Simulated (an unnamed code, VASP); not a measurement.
# CuF2 in two plane-wave programs, part 2 of 2

Wanted: the spread between two codes on one cell, functional and k mesh. The two relaxations start from unlike cells of this crystal (the structure described is the unnamed code's start), so only their ends are compared.

VASP 6.6.1 and the unnamed code.

So far: Set-up; the unnamed code: relaxation of cell and atoms, RPBE; VASP: relaxation of cell and atoms, RPBE.

## 3. VASP: relaxation of cell and atoms, RPBE (continued)

Level of this step: RPBE, no spin polarisation; plane waves and PAW (Cu, F) (VASP).

Numbers of over 12 decimals in the logs are rounded to 6 here.

From OUTCAR (step 3):

```text
ion  position               nearest neighbor table
   1  0.000  0.000  0.000-   6 1.94   4 1.94   5 1.95   3 1.95
   2  0.000  0.500  0.500-   5 1.94   3 1.94   6 1.95   4 1.95
   3  0.214  0.288  0.289-   2 1.94   1 1.95
   4  0.786  0.788  0.211-   1 1.94   2 1.95
   5  0.786  0.712  0.711-   2 1.94   1 1.95
   6  0.214  0.212  0.789-   1 1.94   2 1.95

  LATTYP: Found a simple monoclinic cell.
 ALAT       =     3.5832443347
 B/A-ratio  =     1.3328951109
 C/A-ratio  =     1.3523344243
 COS(beta)  =    -0.1943614692

 Subroutine GETGRP returns: Found  4 space group operations
 (whereof  2 operations were pure point group operations)

The static configuration has the point symmetry S_2 .
 The point group associated with its full space group is C_2h.

 Found    172 irreducible k-points:

   k-points           NKPTS =    172   k-points in BZ     NKDIM =    172   number of bands    NBANDS=     31

   dimension x,y,z NGX =    30 NGY =   40 NGZ =   48
   dimension x,y,z NGXF=    60 NGYF=   80 NGZF=   96

   ENCUT  =  600.0 eV  44.10 Ry    6.64 a.u.   7.16  9.54 10.86*2*pi/ulx,y,z

   NELECT =      50.0000    total number of electrons

 k-points in reciprocal lattice and weights: Automatic mesh
   0.00000000  0.00000000  0.00000000       0.002
   0.08333333  0.00000000 -0.00000000       0.003
   0.16666667  0.00000000  0.00000000       0.003
   0.25000000  0.00000000  0.00000000       0.003
   0.33333333  0.00000000 -0.00000000       0.003
   0.41666667  0.00000000 -0.00000000       0.003
   0.50000000  0.00000000  0.00000000       0.002
   0.00000000  0.14285714  0.00000000       0.003
   0.08333333  0.14285714 -0.00000000       0.007
[...]
-0.16666667  0.42857143  0.42857143       0.007
  -0.08333333  0.42857143  0.42857143       0.007

 average (electrostatic) potential at core
       1 -70.4369       2 -70.4369       3 -78.5099       4 -78.5099       5 -78.5099
       6 -78.5099

 E-fermi :   0.2625

 k-point     1 :       0.0000    0.0000    0.0000
  band No.  band energies     occupation
    ...
     21      -0.9614      1.99999
     22      -0.7670      1.99993
     23      -0.5386      1.99934
     24      -0.2814      1.99134
     25      -0.0124      1.87961
     26       1.1082      0.00042
     27       3.6194      0.00000
     28       8.9497      0.00000
     29       9.0715      0.00000
     30       9.4690      0.00000
    ...

 k-point     2 :       0.0833    0.0000   -0.0000
  band No.  band energies     occupation
    ...
     21      -0.9400      1.99999
     22      -0.7258      1.99990
     23      -0.5443      1.99937
     24      -0.3196      1.99409
     25      -0.0482      1.91430
     26       1.1079      0.00043
     27       3.7888      0.00000
     28       9.0471      0.00000
     29       9.0715      0.00000
     30       9.6251      0.00000
    ...

 k-point     3 :       0.1667    0.0000    0.0000
  band No.  band energies     occupation
    ...
     21      -0.8913      1.99998
     22      -0.6288      1.99973
     23      -0.5525      1.99942
     24      -0.4259      1.99795
     25      -0.1387      1.96445
     26       1.1079      0.00043
     27       4.2667      0.00000
     28       9.0283      0.00000
     29       9.3619      0.00000
     30       9.9978      0.00000
    ...

  Total        0.0193269     -0.0242398      0.0129111      0.0000000      0.0000000      0.0043363
  in kB        0.3809723     -0.4778172      0.2545044      0.0000000      0.0000000      0.0854775
  external PRESSURE =       0.0525532 kB  Pullay stress =       0.0000000 kB

  energy-cutoff  :      600.00
  volume of cell :       81.28
      direct lattice vectors                 reciprocal lattice vectors
     3.580637299  0.000000000  0.131287893     0.273224812  0.000000000  0.165141261
     0.000000000  4.773423983  0.000000000     0.000000000  0.209493228  0.000000000
    -2.811926884  0.000000000  4.652309109    -0.007710388  0.000000000  0.210286748

 POSITION                                       TOTAL-FORCE (eV/Angst)
 -----------------------------------------------------------------------------------
      0.00000      0.00000      0.00000         0.000000      0.000000      0.000000
     -1.40596      2.38671      2.32616         0.000000      0.000000      0.000000
     -0.04716      1.37673      1.37406         0.002479     -0.000145      0.001052
      2.22183      3.76344      1.08338        -0.002479     -0.000145     -0.001052
      0.81587      3.39669      3.40953        -0.002479      0.000145     -0.001052
     -1.45312      1.00998      3.70022         0.002479      0.000145      0.001052
 -----------------------------------------------------------------------------------
    total drift:                                0.001953      0.000994      0.000079

  FREE ENERGIE OF THE ION-ELECTRON SYSTEM (eV)
  ---------------------------------------------------
  free  energy   TOTEN  =       -21.8720056027 eV

  energy  without entropy=      -21.7464895485  energy(sigma->0) =      -21.80924758

 reached required accuracy - stopping structural energy minimisation

 total charge
# of ion       s       p       d       tot
------------------------------------------
    1        0.276   0.277   9.091   9.644
    2        0.276   0.277   9.091   9.644
    3        1.738   4.331   0.000   6.069
    4        1.738   4.331   0.000   6.069
    5        1.738   4.331   0.000   6.069
    6        1.738   4.331   0.000   6.069
--------------------------------------------------
tot          7.502  17.880  18.181  43.563

[... 3 further parts left out ...]
```

This run has no spin polarisation, so a moment on Cu, if there is one, isn't seen. Oxides and halides of Cu are often magnetic insulators, and a metal at this level, without U or exact exchange, may be an artefact.

## 4. Side by side

Known differences besides the potentials themselves: the data sets hold 66 valence electrons in the unnamed code (on its default PAW (the set named soft_2) files) and 50 in VASP; the cutoff is 420 eV in the unnamed code and 600 eV in VASP; the unnamed code makes its cores anew for this functional, VASP keeps those of its PBE data sets; the unnamed code adds a Pulay correction to the stress that steers its cell, VASP none. Total energies have different zeros and are not compared.

Compared:

| quantity | unnamed code | VASP | difference |
| --- | --- | --- | --- |
| volume (Å³) | 86.36 | 81.28 | +6.26 % |
| edge a after relaxation, in the typed setting (Å) | 3.783 | 3.583 | +5.59 % |
| edge b after relaxation, in the typed setting (Å) | 4.775 | 4.773 | +0.04 % |
| edge c after relaxation, in the typed setting (Å) | 5.410 | 5.436 | -0.48 % |

## 5. Summary of results

```
difference in volume (relaxation of cell and atoms, RPBE) : 6.3 %
```

The difference in volume is 6.3 % (relaxation of cell and atoms, RPBE), beyond the 1.2 % picked in this series as the mark of a large difference, as far as the stopping tolerances let one tell. The data sets hold unlike numbers of valence electrons (66 in the unnamed code and 50 in VASP), so part of the differences may come from the potentials. The two walks of the relaxation of cell and atoms, RPBE pair probably ended in different structures or states, so their differences don't measure the programs' agreement. What causes the difference of the relaxation of cell and atoms, RPBE pair stays open here. Such differences can come from data sets, numerical settings and the points named under the comparisons, not from the functional's error against experiment.

Wall times of the underlying runs (cell relaxation, RPBE, CuF2, 6 atoms, k-mesh 12×7×7), on shared hosts:

| program | cutoff | hardware | wall time |
| --- | --- | --- | --- |
| VASP | 600 eV | 2 MPI ranks of Intel Xeon Platinum 8488C (Sapphire Rapids) | not given |
| unnamed code | 420 eV | 1 thread of Arm Neoverse V1 | 14 min |

[Lines on the potential files, build, host, timing and source positions are cut from VASP's logs without a mark.]

[Logs are printed without paths, hosts, clocks, repeated set-up lines and the standing remarks that a program may print on its own settings, such as how far it seeks lower states.]

[Hosts, paths, dates, database ids (printed as entryN), source tags and the programs' standing remarks are cut or masked in the printed files.]

[VASP runs that did not converge can be left out without a line of their own.]
